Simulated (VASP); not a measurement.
# HfRu in VASP: notebook

The runs below take HfRu through electric field gradients, with PBEsol.

All numbers are computed with VASP 6.6.1; they aren't measurements. Logs are shortened: lines on timing, memory, paths and dates and some standing lists are left out, and cuts for length are marked.

## Step 1: The cell of the first run

The structure is tetragonal, space group P4/mmm (No. 123). Conventional cell: a = 3.257 Å, b = 3.257 Å, c = 3.225 Å, α = 90.00°, β = 90.00°, γ = 90.00°. Within 3.7 Å of Hf (site symmetry 4/mmm) lie 8 Ru at 2.81 Å and 6 Hf at 3.23 to 3.26 Å. Within 3.7 Å of Ru (site symmetry 4/mmm) lie 8 Hf at 2.81 Å and 6 Ru at 3.23 to 3.26 Å.

## Step 2: Electric field gradients, PBEsol (equal xx and yy strain of +1 %)

Input file INCAR:

```
PREC = Accurate
ENCUT = 520
EDIFF = 1E-8
ISMEAR = -1
SIGMA = 0.08
LREAL = False
LASPH = True
NELM = 60
ALGO = Normal
ISIF = 2
LWAVE = False
LCHARG = False
GGA = PS
LEFG = True
NBANDS = 19
```

Input file KPOINTS:

```
regular mesh
0
Gamma
  11 11 11
```

Input file POSCAR:

```
HfRu
1.0
    3.2572500000      0.0000000000      0.0000000000
    0.0000000000      3.2572500000      0.0000000000
    0.0000000000      0.0000000000      3.2250000000
Hf Ru
1 1
Direct
    0.0000000000      0.0000000000      0.0000000000
    0.5000000000      0.5000000000      0.5000000000
```

Potentials or basis: VASP PAW PBE potentials, release 64 (Hf_pv, Ru_pv).

Launch:

```
> cat potpaw_PBE.64/Hf_pv/POTCAR potpaw_PBE.64/Ru_pv/POTCAR > POTCAR
> mpirun -np 1 vasp_std > vasp.out
```

OUTCAR:

```text
PREC = Accurate
   ENCUT = 520
   EDIFF = 1E-8
   ISMEAR = -1
   LREAL = False
   LASPH = True
   NELM = 60
   ISIF = 2
   GGA = PS

 ion  position               nearest neighbor table
   1  0.000  0.000  0.000-   2 2.81   2 2.81   2 2.81   2 2.81   2 2.81   2 2.81   2 2.81   2 2.81

   2  0.500  0.500  0.500-   1 2.81   1 2.81   1 2.81   1 2.81   1 2.81   1 2.81   1 2.81   1 2.81

  LATTYP: Found a simple tetragonal cell.
 ALAT       =     3.2572500000
 C/A-ratio  =     0.9900990099

  Lattice vectors:

 A1 = (   3.2572500000,   0.0000000000,   0.0000000000)
 A2 = (   0.0000000000,   3.2572500000,   0.0000000000)
 A3 = (   0.0000000000,   0.0000000000,   3.2250000000)

Analysis of symmetry for initial positions (statically):
=====================================================================
 Subroutine PRICEL returns:
 Original cell was already a primitive cell.

 Routine SETGRP: Setting up the symmetry group for a
 simple tetragonal supercell.

 Subroutine GETGRP returns: Found 16 space group operations
 (whereof 16 operations were pure point group operations)
 out of a pool of 16 trial point group operations.

The static configuration has the point symmetry D_4h.

Analysis of symmetry for dynamics (positions and initial velocities):
=====================================================================
 Subroutine PRICEL returns:
 Original cell was already a primitive cell.

 Routine SETGRP: Setting up the symmetry group for a
 simple tetragonal supercell.

 Subroutine GETGRP returns: Found 16 space group operations
 (whereof 16 operations were pure point group operations)
 out of a pool of 16 trial point group operations.

The dynamic configuration has the point symmetry D_4h.

 Subroutine INISYM returns: Found 16 space group operations
 (whereof 16 operations are pure point group operations),
 and found     1 'primitive' translations

----------------------------------------------------------------------------------------

                                     Primitive cell

  volume of cell :      34.2162

  direct lattice vectors                    reciprocal lattice vectors
     3.257250000  0.000000000  0.000000000     0.307007445  0.000000000  0.000000000
     0.000000000  3.257250000  0.000000000     0.000000000  0.307007445  0.000000000
[... 122 lines left out ...]
 number of electron      24.0000011 magnetization

 Free energy of the ion-electron system (eV)
  ---------------------------------------------------
  ext. energy  EPLUGINS =         0.00000000
  ---------------------------------------------------
  free energy    TOTEN  =       -22.21944451 eV

  energy without entropy =      -22.20959480  energy(sigma->0) =      -22.21451965

 E-fermi :   8.1921     XC(G=0): -12.7856

 val. band max:        8.1521021045   @ k =   0.3636   0.0000   0.4545
 cond. band min:       8.2078462478   @ k =   0.4545   0.0909   0.0909
 fundamental gap:      0.0557441433
 Fermi energy:         8.1920529793

 k-point     1 :       0.0000    0.0000    0.0000
  band No.  band energies     occupation
      1     -34.2947      2.00000
      2     -34.2947      2.00000
      3     -34.2771      2.00000
      4     -22.2207      2.00000
      5     -22.2207      2.00000
      6     -22.2098      2.00000
[... 505 lines left out ...]
      6     -22.2167      2.00000
[... 11 lines left out ...]
     18      15.4997      0.00000
     19      18.6709      0.00000

 [... further k-points ...]

------------------------ aborting loop because EDIFF is reached ----------------------------------------

  FORCE on cell =-STRESS in cart. coord.  units (eV):
  Direction    XX          YY          ZZ          XY          YZ          ZX
  --------------------------------------------------------------------------------------
  -------------------------------------------------------------------------------------
  Total       -1.8701530     -1.8701530     -1.3107632      0.0000000      0.0000000     -0.0000000
  in kB      -87.5700923    -87.5700923    -61.3766138      0.0000000      0.0000000     -0.0000000
  external PRESSURE =     -78.8389328 kB  Pullay stress =       0.0000000 kB

 VOLUME and BASIS-vectors are now :
 -----------------------------------------------------------------------------
  energy-cutoff  :      520.00
  volume of cell :       34.22
      direct lattice vectors                 reciprocal lattice vectors
     3.257250000  0.000000000  0.000000000     0.307007445  0.000000000  0.000000000
     0.000000000  3.257250000  0.000000000     0.000000000  0.307007445  0.000000000
     0.000000000  0.000000000  3.225000000     0.000000000  0.000000000  0.310077519

 POSITION                                       TOTAL-FORCE (eV/Angst)
 -----------------------------------------------------------------------------------
      0.00000      0.00000      0.00000         0.000000      0.000000      0.000000
      1.62862      1.62862      1.61250         0.000000      0.000000      0.000000
 -----------------------------------------------------------------------------------
    total drift:                                0.000000     -0.000000     -0.000000

  FREE ENERGIE OF THE ION-ELECTRON SYSTEM (eV)
  ---------------------------------------------------
  free  energy   TOTEN  =       -22.2194445076 eV

  energy  without entropy=      -22.2095948023  energy(sigma->0) =      -22.21451965

 Electric field gradients (V/A^2)
---------------------------------------------------------------------
 ion       V_xx      V_yy      V_zz      V_xy      V_xz      V_yz
---------------------------------------------------------------------
   1      -0.240    -0.240     0.480    -0.000    -0.000    -0.000
   2       5.482     5.482   -10.964     0.000    -0.000     0.000
---------------------------------------------------------------------

 Electric field gradients after diagonalization (V/A^2)
 (convention: |V_zz| > |V_xx| > |V_yy|)
----------------------------------------------------------------------
 ion       V_xx      V_yy      V_zz     asymmetry (V_yy - V_xx)/ V_zz
----------------------------------------------------------------------
   1      -0.240    -0.240     0.480       0.000
   2       5.482     5.482   -10.964       0.000
----------------------------------------------------------------------

           NMR quadrupolar parameters

 Cq : quadrupolar parameter    Cq=e*Q*V_zz/h
 eta: asymmetry parameters     (V_yy - V_xx)/ V_zz
 Q  : nuclear electric quadrupole moment in mb (millibarn)
----------------------------------------------------------------------
 ion       Cq(MHz)       eta       Q (mb)
----------------------------------------------------------------------
   1       0.001       0.000       1.000
   2      -0.027       0.000       1.000
----------------------------------------------------------------------
```

It took 23 s on 1 thread of Intel Xeon 8481C, shared host; peak memory 0.21 GiB.

Results:

- Free energy: -22.2194 eV
- Pressure: -7.9 GPa
- Band gap on the k mesh: zero (bands 12 and 13 overlap by 1.23 eV)
- Largest electric field gradient by atom: Hf +0.5; Ru -11.0 V/Å²

Levels at points of the mesh, in eV from the Fermi level:
| k point | band 10 | band 11 | band 12 | band 13 | band 14 | band 15 |
| --- | --- | --- | --- | --- | --- | --- |
| (0.00, 0.00, 0.00) | -1.58 | -1.50 | -1.50 | 2.06 | 2.19 | 5.66 |

Electric field gradients, principal values (V/Å²):
| atom | least | middle | greatest (by size) |
| --- | --- | --- | --- |
| 1 Hf | -0.240 | -0.240 | 0.480 |
| 2 Ru | 5.482 | 5.482 | -10.964 |

Caveat: the cell differs from its parent crystal (equal xx and yy strain of +1 %); the cell stands under tension; without QUAD_EFG the Cq values of the log hold for a quadrupole moment of 1 mb, not for the nuclei; the PAW data sets were made with another functional, which shifts forces and pressure a little; spin-orbit coupling is left out, which moves the levels of the heavy elements.

## Step 3: Electric field gradients, PBEsol (equal xy, yz and zx shear strains of -2 %)

Input file INCAR:

```
ALGO = Normal ; EDIFF = 1E-8
ENCUT = 520 ; GGA = PS
ISIF = 2 ; ISMEAR = -1
LASPH = True ; LCHARG = False
LEFG = True ; LREAL = False
LWAVE = False ; NBANDS = 19
NELM = 80 ; PREC = Accurate
SIGMA = 0.08
```

Input file KPOINTS:

```
k-points
0
Gamma
  11 11 11
```

Input file POSCAR:

```
HfRu
1.0
    3.2250000000     -0.0322500000     -0.0322500000
   -0.0322500000      3.2250000000     -0.0322500000
   -0.0322500000     -0.0322500000      3.2250000000
Hf Ru
1 1
Direct
    0.0000000000      0.0000000000      0.0000000000
    0.5000000000      0.5000000000      0.5000000000
```

Potentials or basis: VASP PAW PBE potentials, release 64 (Hf_pv, Ru_pv).

Launch:

```
> cat potpaw_PBE.64/Hf_pv/POTCAR potpaw_PBE.64/Ru_pv/POTCAR > POTCAR
> mpirun -np 1 vasp_std > vasp.out
```

OUTCAR:

```text
EDIFF = 1E-8
   ENCUT = 520
   GGA = PS
   ISIF = 2
   ISMEAR = -1
   LASPH = True
   LREAL = False
   NELM = 80
   PREC = Accurate

 ion  position               nearest neighbor table
   1  0.000  0.000  0.000-   2 2.74   2 2.74   2 2.81   2 2.81   2 2.81   2 2.81   2 2.81   2 2.81

   2  0.500  0.500  0.500-   1 2.74   1 2.74   1 2.81   1 2.81   1 2.81   1 2.81   1 2.81   1 2.81

  LATTYP: Found a trigonal (rhomboedric) cell.
 ALAT       =     3.2253224839
 COS(alpha) =    -0.0198960208

  Lattice vectors:

 A1 = (   3.2250000000,  -0.0322500000,  -0.0322500000)
 A2 = (  -0.0322500000,   3.2250000000,  -0.0322500000)
 A3 = (  -0.0322500000,  -0.0322500000,   3.2250000000)

Analysis of symmetry for initial positions (statically):
=====================================================================
 Subroutine PRICEL returns:
 Original cell was already a primitive cell.

 Routine SETGRP: Setting up the symmetry group for a
 trigonal (rhombohedral) supercell.

 Subroutine GETGRP returns: Found 12 space group operations
 (whereof 12 operations were pure point group operations)
 out of a pool of 12 trial point group operations.

The static configuration has the point symmetry D_3d.

Analysis of symmetry for dynamics (positions and initial velocities):
=====================================================================
 Subroutine PRICEL returns:
 Original cell was already a primitive cell.

 Routine SETGRP: Setting up the symmetry group for a
 trigonal (rhombohedral) supercell.

 Subroutine GETGRP returns: Found 12 space group operations
 (whereof 12 operations were pure point group operations)
 out of a pool of 12 trial point group operations.

The dynamic configuration has the point symmetry D_3d.
[... 157 lines left out ...]
      3     -34.0697      2.00000
      4     -21.9299      2.00000
      5     -21.9186      2.00000
      6     -21.9186      2.00000
[... 505 lines left out ...]
      6     -21.9133      2.00000
[... 11 lines left out ...]
     18      16.5879      0.00000
     19      18.6181      0.00000

 [... further k-points ...]

------------------------ aborting loop because EDIFF is reached ----------------------------------------

  FORCE on cell =-STRESS in cart. coord.  units (eV):
  Direction    XX          YY          ZZ          XY          YZ          ZX
  --------------------------------------------------------------------------------------
  -------------------------------------------------------------------------------------
  Total       -0.8276089     -0.8276089     -0.8276089      0.3454403      0.3454403      0.3454403
  in kB      -39.5437424    -39.5437424    -39.5437424     16.5053851     16.5053851     16.5053851
  external PRESSURE =     -39.5437424 kB  Pullay stress =       0.0000000 kB

 VOLUME and BASIS-vectors are now :
 -----------------------------------------------------------------------------
  energy-cutoff  :      520.00
  volume of cell :       33.53
      direct lattice vectors                 reciprocal lattice vectors
     3.225000000 -0.032250000 -0.032250000     0.310140174  0.003132729  0.003132729
    -0.032250000  3.225000000 -0.032250000     0.003132729  0.310140174  0.003132729
    -0.032250000 -0.032250000  3.225000000     0.003132729  0.003132729  0.310140174

 POSITION                                       TOTAL-FORCE (eV/Angst)
 -----------------------------------------------------------------------------------
      0.00000      0.00000      0.00000         0.000000      0.000000      0.000000
      1.58025      1.58025      1.58025        -0.000000     -0.000000      0.000000
 -----------------------------------------------------------------------------------
    total drift:                                0.000000     -0.000000     -0.000000

  FREE ENERGIE OF THE ION-ELECTRON SYSTEM (eV)
  ---------------------------------------------------
  free  energy   TOTEN  =       -22.2364103746 eV

  energy  without entropy=      -22.2261633960  energy(sigma->0) =      -22.23128689

 Electric field gradients (V/A^2)
---------------------------------------------------------------------
 ion       V_xx      V_yy      V_zz      V_xy      V_xz      V_yz
---------------------------------------------------------------------
   1       0.000    -0.000     0.000    -1.151    -1.151    -1.151
   2       0.000    -0.000     0.000     6.641     6.641     6.641
---------------------------------------------------------------------

 Electric field gradients after diagonalization (V/A^2)
 (convention: |V_zz| > |V_xx| > |V_yy|)
----------------------------------------------------------------------
 ion       V_xx      V_yy      V_zz     asymmetry (V_yy - V_xx)/ V_zz
----------------------------------------------------------------------
   1       1.151     1.151    -2.302       0.000
   2      -6.641    -6.641    13.281       0.000
----------------------------------------------------------------------

           NMR quadrupolar parameters

 Cq : quadrupolar parameter    Cq=e*Q*V_zz/h
 eta: asymmetry parameters     (V_yy - V_xx)/ V_zz
 Q  : nuclear electric quadrupole moment in mb (millibarn)
----------------------------------------------------------------------
 ion       Cq(MHz)       eta       Q (mb)
----------------------------------------------------------------------
   1      -0.006       0.000       1.000
   2       0.032       0.000       1.000
----------------------------------------------------------------------
```

OSZICAR:

```text
N       E                     dE             d eps       ncg     rms          rms(c)
DAV:   1     0.165124952086E+03    0.16512E+03   -0.14253E+04  5556   0.129E+03
DAV:   2    -0.191233071794E+02   -0.18425E+03   -0.18034E+03  6195   0.363E+02
DAV:   3    -0.232121210988E+02   -0.40888E+01   -0.40621E+01  6516   0.500E+01
DAV:   4    -0.232438067255E+02   -0.31686E-01   -0.31674E-01  6730   0.448E+00
DAV:   5    -0.232443437859E+02   -0.53706E-03   -0.53702E-03  6469   0.494E-01    0.649E+01
DAV:   6    -0.225369399683E+02    0.70740E+00   -0.28244E+00  6135   0.118E+01    0.321E+01
DAV:   7    -0.229444801458E+02   -0.40754E+00   -0.71843E+00  6058   0.124E+01    0.238E+01
DAV:   8    -0.222400512678E+02    0.70443E+00   -0.41359E+00  5960   0.110E+01    0.337E+00
DAV:   9    -0.222369063241E+02    0.31449E-02   -0.72660E-02  6361   0.208E+00    0.255E+00
DAV:  10    -0.222364147019E+02    0.49162E-03   -0.22495E-03  6631   0.254E-01    0.325E-01
DAV:  11    -0.222364149108E+02   -0.20884E-06   -0.13360E-04  6582   0.711E-02    0.110E-01
DAV:  12    -0.222364103869E+02    0.45238E-05   -0.21807E-05  6713   0.229E-02    0.135E-02
DAV:  13    -0.222364104068E+02   -0.19852E-07   -0.14755E-06  6848   0.797E-03    0.408E-03
DAV:  14    -0.222364103182E+02    0.88561E-07   -0.53357E-08  6543   0.177E-03    0.377E-03
DAV:  15    -0.222364103675E+02   -0.49256E-07   -0.13218E-08  5182   0.942E-04    0.113E-03
DAV:  16    -0.222364103746E+02   -0.71072E-08   -0.17466E-09  4007   0.297E-04
   1 F= -.22236410E+02 E0= -.22231287E+02  d E =-.102470E-01
```

stdout:

```text
POSCAR found type information on POSCAR HfRu
 POSCAR found :  2 types and       2 ions
 scaLAPACK will be used
 -----------------------------------------------------------------------------
|                                                                             |
|                                                                             |
|     You enforced a specific xc type in the INCAR file but a different       |
|     I HOPE YOU KNOW WHAT YOU ARE DOING!                                     |
|                                                                             |
 -----------------------------------------------------------------------------

 LDA part: xc-table for (Slater+PW92), standard interpolation
 POSCAR, INCAR and KPOINTS ok, starting setup
 FFT: planning ... GRIDC
 FFT: planning ... GRID_SOFT
 FFT: planning ... GRID
 WAVECAR not read
 entering main loop
ion   1

ion   2
```

Run time: 27 s. Hardware: 1 thread of Intel Xeon 8481C, shared host; peak memory 0.21 GiB.

What came out:

- Free energy: -22.2364 eV
- Pressure: -4.0 GPa
- Band gap on the k mesh: zero (bands 12 and 13 overlap by 1.31 eV)
- Largest electric field gradient by atom: Hf -2.3; Ru +13.3 V/Å²

Electric field gradients, principal values (V/Å²):
```tsv
atom	least	middle	greatest (by size)
1 Hf	1.151	1.151	-2.302
2 Ru	-6.641	-6.641	13.281
```

Caveat: the cell differs from its parent crystal (equal xy, yz and zx shear strains of -2 %); the cell stands under tension; without QUAD_EFG the Cq values of the log hold for a quadrupole moment of 1 mb, not for the nuclei; the PAW data sets were made with another functional, which shifts forces and pressure a little; spin-orbit coupling is left out, which moves the levels of the heavy elements.

[end of part 1 of 2]

The gap in the log of VASP goes by the Fermi energy; the results here count the filled bands.